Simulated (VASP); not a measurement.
# MnS (Fm-3m) in VASP: single point with LDA+U

Aim: the single point of MnS with LDA+U.

Program: VASP 6.6.1. These are calculated values, not measurements. Logs are shortened: lines on timing, memory, paths and dates and some standing lists are left out, and cuts for length are marked.

## Step 1: The cell of the first run

Symmetry: Fm-3m, No. 225, cubic system. The conventional cell has a = 5.209 Å, b = 5.209 Å, c = 5.209 Å, α = 90.00°, β = 90.00°, γ = 90.00°. Mn (site symmetry m-3m) has 6 S at 2.60 Å within 3.4 Å. S (site symmetry m-3m) has 6 Mn at 2.60 Å within 3.4 Å.

## Step 2: Single point, LDA+U, collinear spin, antiferromagnetic start

The input, INCAR:

```
PREC = Accurate
ENCUT = 520
EDIFF = 1E-6
ISMEAR = -1
SIGMA = 0.1
LREAL = F
LASPH = T
NELM = 150
ALGO = Normal
ISIF = 2
LWAVE = F
LCHARG = F
ISPIN = 2
MAGMOM = 4.88 -4.88 -0.05 0.05
LORBIT = 11
LMAXMIX = 4
LDAU = T
LDAUTYPE = 2
LDAUL = 2 -1
LDAUU = 4 0
LDAUJ = 0 0
LDAUPRINT = 1
NBANDS = 31
```

The input, KPOINTS:

```
regular mesh
0
Gamma
  10 5 10
```

The input, POSCAR:

```
MnS
1.0
    0.0000000000      2.6045000000      2.6045000000
    5.2090000000      0.0000000000      5.2090000000
    5.2090000000      2.6045000000      2.6045000000
Mn S
2 2
Direct
    0.0000000000      0.0000000000      0.0000000000
    0.0000000000      0.5000000000      0.0000000000
    0.5000000000      0.0000000000      0.5000000000
    0.5000000000      0.5000000000      0.5000000000
```

Potentials or basis: VASP PAW LDA potentials, release 64 (Mn_pv, S).

Launch:

```sh
> cat potpaw_LDA.64/Mn_pv/POTCAR potpaw_LDA.64/S/POTCAR > POTCAR
> mpirun -np 1 vasp_std > vasp.out
```

OUTCAR:

```text
PREC = Accurate
   ENCUT = 520
   EDIFF = 1E-6
   ISMEAR = -1
   LREAL = F
   LASPH = T
   NELM = 150
   ISIF = 2
   ISPIN = 2
   LORBIT = 11

 ion  position               nearest neighbor table
   1  0.000  0.000  0.000-   3 2.60   4 2.60   4 2.60   3 2.60   4 2.60   4 2.60
   2  0.000  0.500  0.000-   3 2.60   4 2.60   3 2.60   4 2.60   3 2.60   3 2.60
   3  0.500  0.000  0.500-   1 2.60   2 2.60   2 2.60   1 2.60   2 2.60   2 2.60
   4  0.500  0.500  0.500-   1 2.60   2 2.60   1 2.60   2 2.60   1 2.60   1 2.60

  LATTYP: Found a simple tetragonal cell.
 ALAT       =     3.6833192232
 C/A-ratio  =     1.4142135624

  Lattice vectors:

 A1 = (   0.0000000000,  -2.6045000000,   2.6045000000)
 A2 = (   0.0000000000,  -2.6045000000,  -2.6045000000)
 A3 = (   5.2090000000,   0.0000000000,   0.0000000000)

Analysis of symmetry for initial positions (statically):
=====================================================================
 Subroutine PRICEL returns following result:

  LATTYP: Found a face centered cubic cell.
 ALAT       =     5.2090000000
[... 12 lines left out ...]
 Subroutine GETGRP returns: Found 16 space group operations
 (whereof 16 operations were pure point group operations)
 out of a pool of 16 trial point group operations.

The static configuration has the point symmetry D_4h.

Analysis of symmetry for dynamics (positions and initial velocities):
=====================================================================
 Subroutine PRICEL returns following result:

  LATTYP: Found a face centered cubic cell.
 ALAT       =     5.2090000000
[... 12 lines left out ...]
 Subroutine GETGRP returns: Found 16 space group operations
 (whereof 16 operations were pure point group operations)
 out of a pool of 16 trial point group operations.

The dynamic configuration has the point symmetry D_4h.

Analysis of structural, dynamic, and magnetic symmetry:
=====================================================================
 Subroutine PRICEL returns following result:

  LATTYP: Found a face centered cubic cell.
 ALAT       =     5.2090000000
[... 12 lines left out ...]
 Subroutine GETGRP returns: Found 16 space group operations
 (whereof 16 operations were pure point group operations)
 out of a pool of 16 trial point group operations.

The overall configuration has the point symmetry D_4h.

 Subroutine INISYM returns: Found 16 space group operations
 (whereof 16 operations are pure point group operations),
 and found     2 'primitive' translations

----------------------------------------------------------------------------------------

                                     Primitive cell

  volume of cell :      35.3348

  direct lattice vectors                    reciprocal lattice vectors
     2.604500000 -2.604500000  0.000000000     0.191975427 -0.191975427  0.191975427
     0.000000000 -2.604500000 -2.604500000    -0.191975427 -0.191975427 -0.191975427
     2.604500000  0.000000000 -2.604500000     0.191975427  0.191975427 -0.191975427

  length of vectors
     3.683319223  3.683319223  3.683319223     0.332511194  0.332511194  0.332511194

  position of ions in fractional coordinates (direct lattice)
     0.000000000  0.000000000  0.000000000
     0.500000000  0.500000000  0.500000000

  ion indices of the primitive-cell ions
   primitive index   ion index
                 1           1
                 2           3

----------------------------------------------------------------------------------------

 KPOINTS: regular mesh

Automatic generation of k-mesh.
 Grid dimensions read from file:
 generate k-points for:   10    5   10

 Generating k-lattice:

  Cartesian coordinates                     Fractional coordinates (reciprocal lattice)
    -0.019197543  0.019197543  0.019197543     0.100000000  0.000000000  0.000000000
     0.000000000 -0.038395085  0.038395085     0.000000000  0.200000000  0.000000000
     0.019197543  0.019197543 -0.019197543     0.000000000  0.000000000  0.100000000

  Length of vectors
     0.033251119  0.054298851  0.033251119

  Shift w.r.t. Gamma in fractional coordinates (k-lattice)
[... 72 lines left out ...]
     AMIX_MAG =   1.60;   BMIX_MAG =  1.00
  volume/ion in A,a.u.               =      17.67       119.23
  Fermi-wavevector in a.u.,A,eV,Ry     =   1.331246  2.515690 24.112464  1.772216
  Thomas-Fermi vector in A             =   2.460272
   LORBIT       =     11    0 simple, 1 ext, 2 COOP (PROOUT), +10 PAW based schemes
 LDA+U is selected, type is set to LDAUTYPE =  2
   angular momentum for each species LDAUL =     2   -1
   U (eV)           for each species LDAUU =   4.0  0.0
   J (eV)           for each species LDAUJ =   0.0  0.0
   GGA     = CA    functional components
   LHFCALC =     F    Hartree Fock is set to
   AEXX    =    0.0000 exact exchange contribution
   IVDW    =     0    specifies the selected vdW correction
   LEPSILON=     F    determine dielectric tensor
   LRPA    =     F    only Hartree local field effects (RPA)
 spin polarized calculation
  energy-cutoff  :      520.00
  volume of cell :       70.67
 maximum number of plane-waves:      1924
   NGX = 13   NGY = 27   NGZ = 23

 number of electron      37.9999991 magnetization       0.0000000

atom =   1  type =  1  l = 2

 onsite density matrix

spin component  1

  0.9290  0.0000 -0.0000  0.0000 -0.0000
  0.0000  0.9312 -0.0000 -0.0000 -0.0000
 -0.0000 -0.0000  0.9524  0.0000  0.0000
  0.0000 -0.0000  0.0000  0.9290  0.0000
 -0.0000 -0.0000  0.0000  0.0000  0.9524

spin component  2

  0.0198  0.0000  0.0000  0.0000  0.0000
  0.0000  0.0183  0.0000  0.0000  0.0000
  0.0000  0.0000  0.0867 -0.0000  0.0014
  0.0000  0.0000 -0.0000  0.0198  0.0000
  0.0000  0.0000  0.0014  0.0000  0.0850

 occupancies and eigenvectors

  o =  0.0183  v =  0.0000  0.0000  0.0000  0.0000  0.0000  0.0000  1.0000 -0.0000 -0.0000 -0.0000      0.0000  0.0000  0.0000  0.0000  0.0000  0.0000  0.0000  0.0000  0.0000  0.0000
  o =  0.0198  v =  0.0000  0.0000  0.0000  0.0000  0.0000  1.0000  0.0000  0.0000  0.0000  0.0000      0.0000  0.0000  0.0000  0.0000  0.0000  0.0000  0.0000  0.0000  0.0000  0.0000
  o =  0.0198  v =  0.0000  0.0000  0.0000  0.0000  0.0000  0.0000 -0.0000 -0.0000 -1.0000 -0.0000      0.0000  0.0000  0.0000  0.0000  0.0000  0.0000  0.0000  0.0000  0.0000  0.0000
  o =  0.0842  v =  0.0000  0.0000  0.0000  0.0000  0.0000  0.0000 -0.0000 -0.5000  0.0000  0.8660      0.0000  0.0000  0.0000  0.0000  0.0000  0.0000  0.0000  0.0000  0.0000  0.0000
  o =  0.0875  v =  0.0000  0.0000  0.0000  0.0000  0.0000  0.0000 -0.0000  0.8660 -0.0000  0.5000      0.0000  0.0000  0.0000  0.0000  0.0000  0.0000  0.0000  0.0000  0.0000  0.0000
  o =  0.9290  v =  1.0000  0.0000  0.0000  0.0000  0.0000  0.0000  0.0000  0.0000  0.0000  0.0000      0.0000  0.0000  0.0000  0.0000  0.0000  0.0000  0.0000  0.0000  0.0000  0.0000
  o =  0.9290  v =  0.0000 -0.0000  0.0000 -1.0000  0.0000  0.0000  0.0000  0.0000  0.0000  0.0000      0.0000  0.0000  0.0000  0.0000  0.0000  0.0000  0.0000  0.0000  0.0000  0.0000
  o =  0.9312  v =  0.0000 -1.0000  0.0000  0.0000  0.0000  0.0000  0.0000  0.0000  0.0000  0.0000      0.0000  0.0000  0.0000  0.0000  0.0000  0.0000  0.0000  0.0000  0.0000  0.0000
  o =  0.9524  v =  0.0000  0.0000  0.5000 -0.0000 -0.8660  0.0000  0.0000  0.0000  0.0000  0.0000      0.0000  0.0000  0.0000  0.0000  0.0000  0.0000  0.0000  0.0000  0.0000  0.0000
  o =  0.9524  v =  0.0000 -0.0000 -0.8660 -0.0000 -0.5000  0.0000  0.0000  0.0000  0.0000  0.0000      0.0000  0.0000  0.0000  0.0000  0.0000  0.0000  0.0000  0.0000  0.0000  0.0000

atom =   2  type =  1  l = 2

 onsite density matrix

spin component  1

  0.0198  0.0000  0.0000 -0.0000 -0.0000
  0.0000  0.0183  0.0000 -0.0000  0.0000
  0.0000  0.0000  0.0867  0.0000  0.0014
 -0.0000 -0.0000  0.0000  0.0198 -0.0000
 -0.0000  0.0000  0.0014 -0.0000  0.0850

spin component  2

  0.9290  0.0000 -0.0000  0.0000 -0.0000
  0.0000  0.9312  0.0000 -0.0000 -0.0000
 -0.0000  0.0000  0.9524  0.0000  0.0000
  0.0000 -0.0000  0.0000  0.9290  0.0000
 -0.0000 -0.0000  0.0000  0.0000  0.9524

 occupancies and eigenvectors

  o =  0.0183  v =  0.0000  1.0000 -0.0000  0.0000 -0.0000  0.0000  0.0000  0.0000  0.0000  0.0000      0.0000  0.0000  0.0000  0.0000  0.0000  0.0000  0.0000  0.0000  0.0000  0.0000
  o =  0.0198  v =  0.0000 -0.0000  0.0000  1.0000  0.0000  0.0000  0.0000  0.0000  0.0000  0.0000      0.0000  0.0000  0.0000  0.0000  0.0000  0.0000  0.0000  0.0000  0.0000  0.0000
  o =  0.0198  v =  1.0000  0.0000  0.0000  0.0000  0.0000  0.0000  0.0000  0.0000  0.0000  0.0000      0.0000  0.0000  0.0000  0.0000  0.0000  0.0000  0.0000  0.0000  0.0000  0.0000
  o =  0.0842  v =  0.0000  0.0000 -0.5000 -0.0000  0.8660  0.0000  0.0000  0.0000  0.0000  0.0000      0.0000  0.0000  0.0000  0.0000  0.0000  0.0000  0.0000  0.0000  0.0000  0.0000
  o =  0.0875  v =  0.0000 -0.0000  0.8660 -0.0000  0.5000  0.0000  0.0000  0.0000  0.0000  0.0000      0.0000  0.0000  0.0000  0.0000  0.0000  0.0000  0.0000  0.0000  0.0000  0.0000
  o =  0.9290  v =  0.0000  0.0000  0.0000  0.0000  0.0000  1.0000  0.0000  0.0000  0.0000  0.0000      0.0000  0.0000  0.0000  0.0000  0.0000  0.0000  0.0000  0.0000  0.0000  0.0000
  o =  0.9290  v =  0.0000  0.0000  0.0000  0.0000  0.0000  0.0000  0.0000  0.0000 -1.0000  0.0000      0.0000  0.0000  0.0000  0.0000  0.0000  0.0000  0.0000  0.0000  0.0000  0.0000
  o =  0.9312  v =  0.0000  0.0000  0.0000  0.0000  0.0000  0.0000 -1.0000 -0.0000 -0.0000 -0.0000      0.0000  0.0000  0.0000  0.0000  0.0000  0.0000  0.0000  0.0000  0.0000  0.0000
  o =  0.9524  v =  0.0000  0.0000  0.0000  0.0000  0.0000  0.0000  0.0000  0.5000  0.0000 -0.8660      0.0000  0.0000  0.0000  0.0000  0.0000  0.0000  0.0000  0.0000  0.0000  0.0000
  o =  0.9524  v =  0.0000  0.0000  0.0000  0.0000  0.0000  0.0000  0.0000 -0.8660 -0.0000 -0.5000      0.0000  0.0000  0.0000  0.0000  0.0000  0.0000  0.0000  0.0000  0.0000  0.0000

 number of electron      37.9999991 magnetization      -0.0000000

 Free energy of the ion-electron system (eV)
  ---------------------------------------------------
  ext. energy  EPLUGINS =         0.00000000
  ---------------------------------------------------
  free energy    TOTEN  =       -27.45747177 eV

  energy without entropy =      -27.45675530  energy(sigma->0) =      -27.45711354

 E-fermi :   6.7200     XC(G=0): -10.9483

 val. band max:        6.2559179099   @ k =   0.5000   0.0000   0.0000
 cond. band min:       7.1124166345   @ k =   0.0000   0.0000   0.0000
 fundamental gap:      0.8564987246
 Fermi energy:         6.7199930913

 spin component 1

 k-point     1 :       0.0000    0.0000    0.0000
  band No.  band energies     occupation
      1     -43.9287      1.00000
      2     -43.9208      1.00000
      3     -43.9208      1.00000
      4     -39.4875      1.00000
      5     -39.4782      1.00000
      6     -39.4782      1.00000
[... 1625 lines left out ...]
     30      13.8765      0.00000
     31      14.1691      0.00000

 [... further k-points ...]

------------------------ aborting loop because EDIFF is reached ----------------------------------------

  FORCE on cell =-STRESS in cart. coord.  units (eV):
  Direction    XX          YY          ZZ          XY          YZ          ZX
  --------------------------------------------------------------------------------------
  -------------------------------------------------------------------------------------
  Total       -1.5215914     -1.5879590     -1.5879590     -0.0000000     -0.0000000      0.0000000
  in kB      -34.4965403    -36.0011845    -36.0011845     -0.0000000     -0.0000000      0.0000000
  external PRESSURE =     -35.4996364 kB  Pullay stress =       0.0000000 kB

 VOLUME and BASIS-vectors are now :
 -----------------------------------------------------------------------------
  energy-cutoff  :      520.00
  volume of cell :       70.67
      direct lattice vectors                 reciprocal lattice vectors
     0.000000000  2.604500000  2.604500000    -0.191975427  0.191975427  0.191975427
     5.209000000  0.000000000  5.209000000     0.000000000 -0.191975427  0.191975427
     5.209000000  2.604500000  2.604500000     0.191975427  0.191975427 -0.191975427

 POSITION                                       TOTAL-FORCE (eV/Angst)
 -----------------------------------------------------------------------------------
      0.00000      0.00000      0.00000        -0.000000     -0.000000     -0.000000
      2.60450      0.00000      2.60450         0.000000     -0.000000      0.000000
      2.60450      2.60450      2.60450        -0.000000     -0.000000      0.000000
      5.20900      2.60450      5.20900         0.000000      0.000000     -0.000000
 -----------------------------------------------------------------------------------
    total drift:                                0.000000      0.000000      0.000000

  FREE ENERGIE OF THE ION-ELECTRON SYSTEM (eV)
  ---------------------------------------------------
  free  energy   TOTEN  =       -27.4574717675 eV

  energy  without entropy=      -27.4567553045  energy(sigma->0) =      -27.45711354

 total charge

# of ion       s       p       d       tot
------------------------------------------
    1        0.229   6.175   4.906  11.310
    2        0.229   6.175   4.906  11.310
    3        1.320   2.435   0.000   3.756
    4        1.320   2.435   0.000   3.756
--------------------------------------------------
tot          3.099  17.221   9.811  30.131

 magnetization (x)

# of ion       s       p       d       tot
------------------------------------------
    1        0.033   0.031   4.455   4.518
    2       -0.033  -0.031  -4.455  -4.518
    3       -0.006  -0.027   0.000  -0.034
    4        0.006   0.027   0.000   0.034
--------------------------------------------------
tot          0.000   0.000   0.000   0.000
```

Run time: 6 min. Hardware: 1 thread of Intel Xeon Platinum 8375C at 2.90GHz (Ice Lake), shared host; peak memory 0.34 GiB.

What came out:

| Quantity | Value |
| --- | --- |
| Free energy | -27.4575 eV |
| Pressure | -3.5 GPa |
| Band gap on the k mesh | 0.86 eV |
| Net moment | 0.00 μB per cell |
| Site moments | Mn +4.52, -4.52; S -0.03, +0.03 μB |
| Valence electrons inside the program's atomic spheres | Mn 11.31; S 3.76 |

Eigenvalues of the final occupation matrices:
```csv
site,spin,trace,eigenvalues
site 1 d,1,4.69,0.93 0.93 0.93 0.95 0.95
site 1 d,2,0.23,0.02 0.02 0.02 0.08 0.09
site 2 d,1,0.23,0.02 0.02 0.02 0.08 0.09
site 2 d,2,4.69,0.93 0.93 0.93 0.95 0.95
```

Caveat: the cell stands under tension; the antiferromagnetic order is the one typed at the start, and another may lie lower. A k mesh can miss the band edges.
